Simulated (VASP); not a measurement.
# TmSb: structure and properties in VASP

Wanted: the relaxed cell of TmSb and its properties. The steps: magnetic order: ferromagnetic, magnetic order: antiferromagnetic, q = (0, 0, 1/2), magnetic order: antiferromagnetic, q = (1/2, 1/2, 0), the orders side by side, full relaxation (LDA + U), second relaxation and density, ELF and potential (LDA + U). The start is a cell from a database of measured crystal structures.

Program: VASP 6.6.1. Level of theory: LDA, DFT+U (Tm f 7 eV), spin-polarised from a ferromagnetic start (one magnetic atom a cell); plane waves and PAW (Tm, Sb), in the first sound run; inputs show where later runs differ. Results are calculated unless marked as measured.

The database entry behind the starting cell differs from later determinations by our own check (an axis about 0.4 % long against later determinations), so it need not match the best structure at ambient conditions.

**1. The structure**

It takes space group Fm-3m (No. 225, cubic). Conventional cell: a = 6.105 Å, b = 6.105 Å, c = 6.105 Å, α = 90.00°, β = 90.00°, γ = 90.00°. Nearest to Tm lie 6 Sb at 3.05 Å. Nearest to Sb lie 6 Tm at 3.05 Å. Farther neighbours are not listed.

Structure file:

```cif
data_structure
_symmetry_space_group_name_H-M 'P 1'
_symmetry_Int_Tables_number 1
_cell_length_a 4.3172
_cell_length_b 4.3172
_cell_length_c 4.3172
_cell_angle_alpha 60.000
_cell_angle_beta 60.000
_cell_angle_gamma 60.000
_cell_volume 56.90
loop_
_atom_site_label
_atom_site_type_symbol
_atom_site_fract_x
_atom_site_fract_y
_atom_site_fract_z
_atom_site_occupancy
Tm1 Tm 0.50000 0.50000 0.50000 1
Sb2 Sb 0.00000 0.00000 0.00000 1
```

**2. Magnetic order: ferromagnetic**

The properties of a magnet depend on its order, so a few collinear patterns are compared first on the cell as listed, beginning with all moments parallel. LDA, the lowest rung, knows the local density alone. A Hubbard U penalises fractional filling of the localised shell, which semilocal functionals favour.

The input, INCAR:

```
SYSTEM = TmSb
PREC = Accurate
ENCUT = 450
EDIFF = 1E-06
NELM = 150
ISMEAR = 0
SIGMA = 0.05
LREAL = .FALSE.
ALGO = Normal
GGA = CA
NBANDS = 23
ISPIN = 2
MAGMOM = 2 0
LDAU = .TRUE.
LDAUTYPE = 2
LDAUL = 3 -1
LDAUU = 7 0
LDAUJ = 0 0
LDAUPRINT = 1
LASPH = .TRUE.
LMAXMIX = 6
AMIX = 0.2
BMIX = 1E-04
AMIX_MAG = 0.8
BMIX_MAG = 1E-04
LORBIT = 11
LWAVE = .FALSE.
LCHARG = .FALSE.
KPAR = 4
ISIF = 2
```

The input, POSCAR:

```
TmSb
1.0
    0.0000000000      3.0527000000      3.0527000000
    3.0527000000      0.0000000000      3.0527000000
    3.0527000000      3.0527000000      0.0000000000
Tm Sb
1 1
Direct
    0.5000000000      0.5000000000      0.5000000000
    0.0000000000      0.0000000000      0.0000000000
```

The input, KPOINTS:

```
Automatic mesh
0
Gamma
6 6 6
0 0 0
```

The projector-augmented-wave data sets are Tm and Sb (PBE family, release 64).

Launch:

```
$ mpirun -np 4 vasp_std
```

Log:

```text
[banner, memory and clock lines left out]
running    4 mpi-ranks, on    1 nodes
 distrk:  each k-point on    1 cores,    4 groups
 distr:  one band on    1 cores,    1 groups

 POSCAR found type information on POSCAR TmSb
 POSCAR found :  2 types and       2 ions
|                                                                             |
|               ----> ADVICE to this user running VASP <----                  |
|                                                                             |
|     You enforced a specific xc type in the INCAR file but a different       |
|     [... a line on the potential file left out ...]
|     I HOPE YOU KNOW WHAT YOU ARE DOING!                                     |
|                                                                             |

 LDA part: xc-table for (Slater(with rela. corr.)+CA(PZ))
 , standard interpolation
 POSCAR, INCAR and KPOINTS ok, starting setup
 FFT: planning ... GRIDC
 FFT: planning ... GRID_SOFT
 FFT: planning ... GRID
 WAVECAR not read
 entering main loop
       N       E                     dE             d eps       ncg     rms          rms(c)
DAV:   1     0.159778040955E+03    0.15978E+03   -0.86967E+03  2154   0.624E+03
DAV:   2     0.199819218264E+02   -0.13980E+03   -0.13372E+03  2076   0.755E+02
DAV:   3    -0.280596174801E+01   -0.22788E+02   -0.22379E+02  2011   0.122E+02
DAV:   4    -0.699360196402E+01   -0.41876E+01   -0.41376E+01  2719   0.442E+01
DAV:   5    -0.761039427443E+01   -0.61679E+00   -0.61398E+00  2404   0.152E+01    0.253E+01
DAV:   6    -0.113586480854E+02   -0.37483E+01   -0.67932E+01  1900   0.171E+02    0.518E+01
DAV:   7    -0.807288503704E+01    0.32858E+01   -0.10429E+01  2138   0.805E+01    0.256E+01
DAV:   8    -0.849319430735E+01   -0.42031E+00   -0.34230E+00  2662   0.741E+01    0.231E+01
DAV:   9    -0.726583782602E+01    0.12274E+01   -0.38437E+00  2087   0.163E+02    0.190E+01
DAV:  10    -0.774120077136E+01   -0.47536E+00   -0.11592E+00  2183   0.103E+01    0.180E+01
DAV:  11    -0.761821906284E+01    0.12298E+00   -0.88018E-01  2325   0.245E+01    0.176E+01
DAV:  12    -0.765053143911E+01   -0.32312E-01   -0.25913E-01  2537   0.112E+01    0.104E+01
DAV:  13    -0.803915314836E+01   -0.38862E+00   -0.12561E-01  2467   0.116E+01    0.653E+00
DAV:  14    -0.823882465181E+01   -0.19967E+00   -0.34840E-01  2380   0.188E+01    0.388E+00
DAV:  15    -0.822776734643E+01    0.11057E-01   -0.14073E-01  2729   0.718E+00    0.500E+00
DAV:  16    -0.822917627089E+01   -0.14089E-02   -0.17665E-02  2224   0.675E-01    0.554E+00
DAV:  17    -0.822828054785E+01    0.89572E-03   -0.16175E-03  2833   0.807E-01    0.575E+00
DAV:  18    -0.823236050721E+01   -0.40800E-02   -0.28475E-02  1943   0.328E+00    0.618E+00
DAV:  19    -0.823186484941E+01    0.49566E-03   -0.30604E-03  2745   0.107E+00    0.611E+00
DAV:  20    -0.823014331591E+01    0.17215E-02   -0.10195E-02  1973   0.322E+00    0.407E+00
DAV:  21    -0.822865481162E+01    0.14885E-02   -0.14705E-03  2228   0.160E+00    0.334E+00
DAV:  22    -0.822976710345E+01   -0.11123E-02   -0.48108E-04  2219   0.802E-01    0.303E+00
DAV:  23    -0.823070704952E+01   -0.93995E-03   -0.17436E-03  2255   0.157E+00    0.280E+00
DAV:  24    -0.823053204315E+01    0.17501E-03   -0.62303E-03  2067   0.208E+00    0.187E+00
DAV:  25    -0.823053946549E+01   -0.74223E-05   -0.67787E-04  2485   0.241E-01    0.159E+00
DAV:  26    -0.823059547628E+01   -0.56011E-04   -0.14557E-04  2519   0.366E-01    0.128E+00
DAV:  27    -0.823055846618E+01    0.37010E-04   -0.13883E-04  2258   0.232E-01    0.113E+00
DAV:  28    -0.823053484296E+01    0.23623E-04   -0.25682E-05  2594   0.942E-02    0.932E-01
DAV:  29    -0.823049261528E+01    0.42228E-04   -0.65590E-05  2482   0.105E-01    0.526E-01
DAV:  30    -0.823048211201E+01    0.10503E-04   -0.15684E-05  2593   0.363E-02    0.415E-01
DAV:  31    -0.823046312224E+01    0.18990E-04   -0.24454E-05  2438   0.632E-02    0.167E-01
DAV:  32    -0.823046701060E+01   -0.38884E-05   -0.57225E-06  2313   0.245E-02    0.988E-02
DAV:  33    -0.823047523013E+01   -0.82195E-05   -0.29021E-06  1370   0.575E-02    0.707E-02
DAV:  34    -0.823047775525E+01   -0.25251E-05   -0.57663E-06  2048   0.688E-02    0.375E-02
DAV:  35    -0.823047848011E+01   -0.72486E-06   -0.78425E-07   989   0.317E-02
   1 F= -.82304785E+01 E0= -.82171376E+01  d E =-.266818E-01  mag=     1.6414
```

Elapsed: 18 s, on 4 MPI ranks of Intel Xeon 6975P-C (Granite Rapids), shared host; peak memory 0.74 GiB; 68 s of CPU time.

Lines that name or quote the potential files are left out of all logs, and their timing lines are given in words.

Parts of OUTCAR (step 2):

```text
ion  position               nearest neighbor table
   1  0.500  0.500  0.500-   2 3.05   2 3.05   2 3.05   2 3.05   2 3.05   2 3.05
   2  0.000  0.000  0.000-   1 3.05   1 3.05   1 3.05   1 3.05   1 3.05   1 3.05

  LATTYP: Found a face centered cubic cell.
 ALAT       =     6.1054000000

 Subroutine GETGRP returns: Found 48 space group operations
 (whereof 48 operations were pure point group operations)

The static configuration has the point symmetry O_h .

 Found     16 irreducible k-points:

   k-points           NKPTS =     16   k-points in BZ     NKDIM =     16   number of bands    NBANDS=     23

   dimension x,y,z NGX =    30 NGY =   30 NGZ =   30
   dimension x,y,z NGXF=    60 NGYF=   60 NGZF=   60

   ENCUT  =  450.0 eV  33.07 Ry    5.75 a.u.   7.47  7.47  7.47*2*pi/ulx,y,z

   NELECT =      28.0000    total number of electrons

 k-points in reciprocal lattice and weights: Automatic mesh
   0.00000000  0.00000000  0.00000000       0.005
   0.16666667  0.00000000  0.00000000       0.037
   0.33333333  0.00000000  0.00000000       0.037
   0.50000000  0.00000000  0.00000000       0.019
   0.16666667  0.16666667  0.00000000       0.028
   0.33333333  0.16666667  0.00000000       0.111
   0.50000000  0.16666667  0.00000000       0.111
  -0.33333333  0.16666667  0.00000000       0.111
  -0.16666667  0.16666667  0.00000000       0.056
[...]
-0.33333333  0.33333333  0.16666667       0.111
  -0.33333333  0.50000000  0.16666667       0.056

atom =   1  type =  1  l = 3

 onsite density matrix

spin component  1

  0.9962  0.0000  0.0005 -0.0000  0.0000  0.0000 -0.0000
  0.0000  0.9948 -0.0000  0.0000 -0.0000  0.0000  0.0000
  0.0005 -0.0000  0.9959  0.0000 -0.0000 -0.0000  0.0000
 -0.0000  0.0000  0.0000  0.9966 -0.0000 -0.0000  0.0000
  0.0000 -0.0000 -0.0000 -0.0000  0.9959  0.0000 -0.0005
  0.0000  0.0000 -0.0000 -0.0000  0.0000  0.9955 -0.0000
 -0.0000  0.0000  0.0000  0.0000 -0.0005 -0.0000  0.9962

spin component  2

  0.6813  0.0000 -0.2421 -0.0000 -0.0000 -0.0000 -0.0000
  0.0000  0.9933 -0.0000  0.0000 -0.0000  0.0000  0.0000
 -0.2421 -0.0000  0.8063 -0.0000  0.0000  0.0000 -0.0000
 -0.0000  0.0000 -0.0000  0.4938  0.0000 -0.0000 -0.0000
 -0.0000 -0.0000  0.0000  0.0000  0.8063 -0.0000  0.2421
 -0.0000  0.0000  0.0000 -0.0000 -0.0000  0.9938 -0.0000
 -0.0000  0.0000 -0.0000 -0.0000  0.2421 -0.0000  0.6813

 occupancies and eigenvectors

  o =  0.4938  v =  0.0000  0.0000  0.0000  0.0000  0.0000  0.0000  0.0000  0.7906 -0.0000  0.6124  0.0059 -0.0001  0.0000  0.0001      0.0000  0.0000  0.0000  0.0000  0.0000  0.0000  0.0000  0.0000  0.0000  0.0000  0.0000  0.0000  0.0000  0.0000
  o =  0.4938  v =  0.0000  0.0000  0.0000  0.0000  0.0000  0.0000  0.0000  0.0047 -0.0000  0.0036 -1.0000  0.0044 -0.0000 -0.0057      0.0000  0.0000  0.0000  0.0000  0.0000  0.0000  0.0000  0.0000  0.0000  0.0000  0.0000  0.0000  0.0000  0.0000
  o =  0.4938  v =  0.0000  0.0000  0.0000  0.0000  0.0000  0.0000  0.0000 -0.0001  0.0000 -0.0001 -0.0073 -0.6124 -0.0000  0.7905      0.0000  0.0000  0.0000  0.0000  0.0000  0.0000  0.0000  0.0000  0.0000  0.0000  0.0000  0.0000  0.0000  0.0000
  o =  0.9933  v =  0.0000  0.0000  0.0000  0.0000  0.0000  0.0000  0.0000  0.0000  1.0000 -0.0000 -0.0000 -0.0000 -0.0000 -0.0000      0.0000  0.0000  0.0000  0.0000  0.0000  0.0000  0.0000  0.0000  0.0000  0.0000  0.0000  0.0000  0.0000  0.0000
  o =  0.9938  v =  0.0000  0.0000  0.0000  0.0000  0.0000  0.0000  0.0000 -0.0000 -0.0000  0.0000  0.0000 -0.0067 -1.0000 -0.0052      0.0000  0.0000  0.0000  0.0000  0.0000  0.0000  0.0000  0.0000  0.0000  0.0000  0.0000  0.0000  0.0000  0.0000
  o =  0.9938  v =  0.0000  0.0000  0.0000  0.0000  0.0000  0.0000  0.0000 -0.6124  0.0000  0.7906  0.0000 -0.0021  0.0000 -0.0016      0.0000  0.0000  0.0000  0.0000  0.0000  0.0000  0.0000  0.0000  0.0000  0.0000  0.0000  0.0000  0.0000  0.0000
  o =  0.9938  v =  0.0000  0.0000  0.0000  0.0000  0.0000  0.0000  0.0000 -0.0016  0.0000  0.0021 -0.0000  0.7905 -0.0084  0.6123      0.0000  0.0000  0.0000  0.0000  0.0000  0.0000  0.0000  0.0000  0.0000  0.0000  0.0000  0.0000  0.0000  0.0000
  o =  0.9948  v =  0.0000  1.0000 -0.0000  0.0000  0.0000  0.0000  0.0000  0.0000  0.0000  0.0000  0.0000  0.0000  0.0000  0.0000      0.0000  0.0000  0.0000  0.0000  0.0000  0.0000  0.0000  0.0000  0.0000  0.0000  0.0000  0.0000  0.0000  0.0000
  o =  0.9955  v =  0.0000 -0.0000 -0.0000 -0.0000  0.0144  0.9998  0.0111  0.0000  0.0000  0.0000  0.0000  0.0000  0.0000  0.0000      0.0000  0.0000  0.0000  0.0000  0.0000  0.0000  0.0000  0.0000  0.0000  0.0000  0.0000  0.0000  0.0000  0.0000
  o =  0.9955  v = -0.6124  0.0000  0.7906 -0.0000  0.0000  0.0000 -0.0000  0.0000  0.0000  0.0000  0.0000  0.0000  0.0000  0.0000      0.0000  0.0000  0.0000  0.0000  0.0000  0.0000  0.0000  0.0000  0.0000  0.0000  0.0000  0.0000  0.0000  0.0000
  o =  0.9955  v =  0.0000 -0.0000 -0.0000 -0.0000  0.7904 -0.0182  0.6123  0.0000  0.0000  0.0000  0.0000  0.0000  0.0000  0.0000      0.0000  0.0000  0.0000  0.0000  0.0000  0.0000  0.0000  0.0000  0.0000  0.0000  0.0000  0.0000  0.0000  0.0000
  o =  0.9966  v =  0.0000 -0.0000  0.0000  0.9896 -0.0881  0.0000  0.1138  0.0000  0.0000  0.0000  0.0000  0.0000  0.0000  0.0000      0.0000  0.0000  0.0000  0.0000  0.0000  0.0000  0.0000  0.0000  0.0000  0.0000  0.0000  0.0000  0.0000  0.0000
  o =  0.9966  v = -0.7906 -0.0000 -0.6124  0.0000 -0.0000 -0.0000  0.0000  0.0000  0.0000  0.0000  0.0000  0.0000  0.0000  0.0000      0.0000  0.0000  0.0000  0.0000  0.0000  0.0000  0.0000  0.0000  0.0000  0.0000  0.0000  0.0000  0.0000  0.0000
  o =  0.9966  v =  0.0000  0.0000  0.0000 -0.1439 -0.6060  0.0000  0.7823  0.0000  0.0000  0.0000  0.0000  0.0000  0.0000  0.0000      0.0000  0.0000  0.0000  0.0000  0.0000  0.0000  0.0000  0.0000  0.0000  0.0000  0.0000  0.0000  0.0000  0.0000

 average (electrostatic) potential at core
       1 -33.6344       2 -86.7946

 E-fermi :   3.8863

 spin component 1
 k-point     1 :       0.0000    0.0000    0.0000
  band No.  band energies     occupation
    ...
      8      -1.0949      1.00000
      9      -0.4883      1.00000
     10      -0.4883      1.00000
     11      -0.4883      1.00000
     12      -0.3429      1.00000
     13       5.3335      0.00000
     14       5.3335      0.00000
     15       5.3335      0.00000
     16       6.2045      0.00000
     17       6.2045      0.00000
    ...

 k-point     2 :       0.1667    0.0000    0.0000
  band No.  band energies     occupation
    ...
      9      -0.4948      1.00000
     10      -0.4948      1.00000
     11      -0.4879      1.00000
     12      -0.3382      1.00000
     13       3.3091      1.00000
     14       4.2393      0.00000
     15       4.2393      0.00000
     16       6.6122      0.00000
     17       6.6606      0.00000
     18       6.6606      0.00000
    ...

 k-point     3 :       0.3333    0.0000    0.0000
  band No.  band energies     occupation
    ...
     11      -0.4872      1.00000
     12      -0.3284      1.00000
     13       1.0809      1.00000
     14       3.2256      1.00000
     15       3.2256      1.00000
     16       7.0277      0.00000
     17       7.6259      0.00000
     18       7.6259      0.00000
     19      10.1660      0.00000
     20      10.6520      0.00000
    ...

 k-point     4 :       0.5000    0.0000    0.0000
  band No.  band energies     occupation
    ...
     11      -0.4868      1.00000
     12      -0.3220      1.00000
     13       0.0017      1.00000
     14       2.8674      1.00000
     15       2.8674      1.00000
     16       8.0439      0.00000
     17       8.3646      0.00000
     18       8.4681      0.00000
     19       8.4681      0.00000
     20      10.8464      0.00000
    ...

 k-point     5 :       0.1667    0.1667    0.0000
  band No.  band energies     occupation
    ...
      9      -0.4950      1.00000
     10      -0.4943      1.00000
     11      -0.4943      1.00000
     12      -0.3365      1.00000
     13       2.8868      1.00000
     14       4.4135      0.00000
     15       4.4135      0.00000
     16       5.5759      0.00000
     17       7.2296      0.00000
     18       7.7719      0.00000
    ...

 k-point     6 :       0.3333    0.1667    0.0000
  band No.  band energies     occupation
    ...
     11      -0.4950      1.00000
     12      -0.3282      1.00000
     13       1.5926      1.00000
     14       3.2587      1.00000
     15       3.6843      1.00000
     16       5.9551      0.00000
     17       7.8339      0.00000
     18       8.0404      0.00000
     19       9.1767      0.00000
     20       9.7614      0.00000
    ...

  Total       -0.2950783     -0.2950783     -0.2950783     -0.0000000      0.0000000      0.0000000
  in kB       -8.3093186     -8.3093186     -8.3093186     -0.0000000      0.0000000      0.0000000
  external PRESSURE =      -8.3093186 kB  Pullay stress =       0.0000000 kB

  energy-cutoff  :      450.00
  volume of cell :       56.90
      direct lattice vectors                 reciprocal lattice vectors
     0.000000000  3.052700000  3.052700000    -0.163789432  0.163789432  0.163789432
     3.052700000  0.000000000  3.052700000     0.163789432 -0.163789432  0.163789432
     3.052700000  3.052700000  0.000000000     0.163789432  0.163789432 -0.163789432

 POSITION                                       TOTAL-FORCE (eV/Angst)
 -----------------------------------------------------------------------------------
      3.05270      3.05270      3.05270         0.000000     -0.000000     -0.000000
      0.00000      0.00000      0.00000        -0.000000      0.000000      0.000000
 -----------------------------------------------------------------------------------
    total drift:                                0.000000     -0.000000      0.000000

  FREE ENERGIE OF THE ION-ELECTRON SYSTEM (eV)
  ---------------------------------------------------
  free  energy   TOTEN  =        -8.2304784801 eV

  energy  without entropy=       -8.2037966548  energy(sigma->0) =       -8.21713757

 total charge
# of ion       s       p       d       f       tot
--------------------------------------------------
    1        2.127   5.953   0.466  12.418  20.964
    2        1.141   1.438   0.011   0.000   2.591
--------------------------------------------------
tot          3.268   7.391   0.477  12.418  23.554

 magnetization (x)
# of ion       s       p       d       f       tot
--------------------------------------------------
    1        0.003  -0.010   0.026   1.514   1.533
    2        0.001   0.026   0.001   0.000   0.027
--------------------------------------------------
tot          0.003   0.015   0.027   1.514   1.560

[... 6 further parts left out ...]
```

The k-mesh is coarse for a metal. DFT+U on an f shell has many metastable occupations, and no search among them was made. The PAW data sets were made with PBE, a small mismatch for LDA.

Numbers from this step:

- SCF cycles: 35
- electrons: 28
- bands: 23
- irreducible k-points: 16
- symmetry operations: 48
- free energy (TOTEN): -8.230 eV
- energy at zero smearing: -8.217 eV
- Fermi energy: 3.886 eV
- pressure: -0.8309 GPa
- moment of the cell, from the last line of the log: 1.641 μB
- metallic: yes

Spin moment in the PAW sphere by atom:

| atom | spin moment in the PAW sphere (μB) |
| --- | --- |
| Tm1 | 1.53 |
| Sb2 | 0.03 |

The run ends ferromagnetic with a largest moment of 1.53 μB, and the mesh shows no gap.

(Continued in part 2 of 6.)

[Lines on the potential files, build, host, timing and source positions are cut from VASP's logs without a mark.]

[Logs are printed without paths, hosts, clocks, repeated set-up lines and the standing remarks that a program may print on its own settings, such as how far it seeks lower states.]

[Hosts, paths, dates, database ids (printed as entryN), source tags and the programs' standing remarks are cut or masked in the printed files.]

[A measured line is paired with the nearest computed mode of its activity, which favours agreement.]

[In band tables of VASP the shares of atoms and orbitals are scaled to a sum of 1 inside the atoms' spheres.]
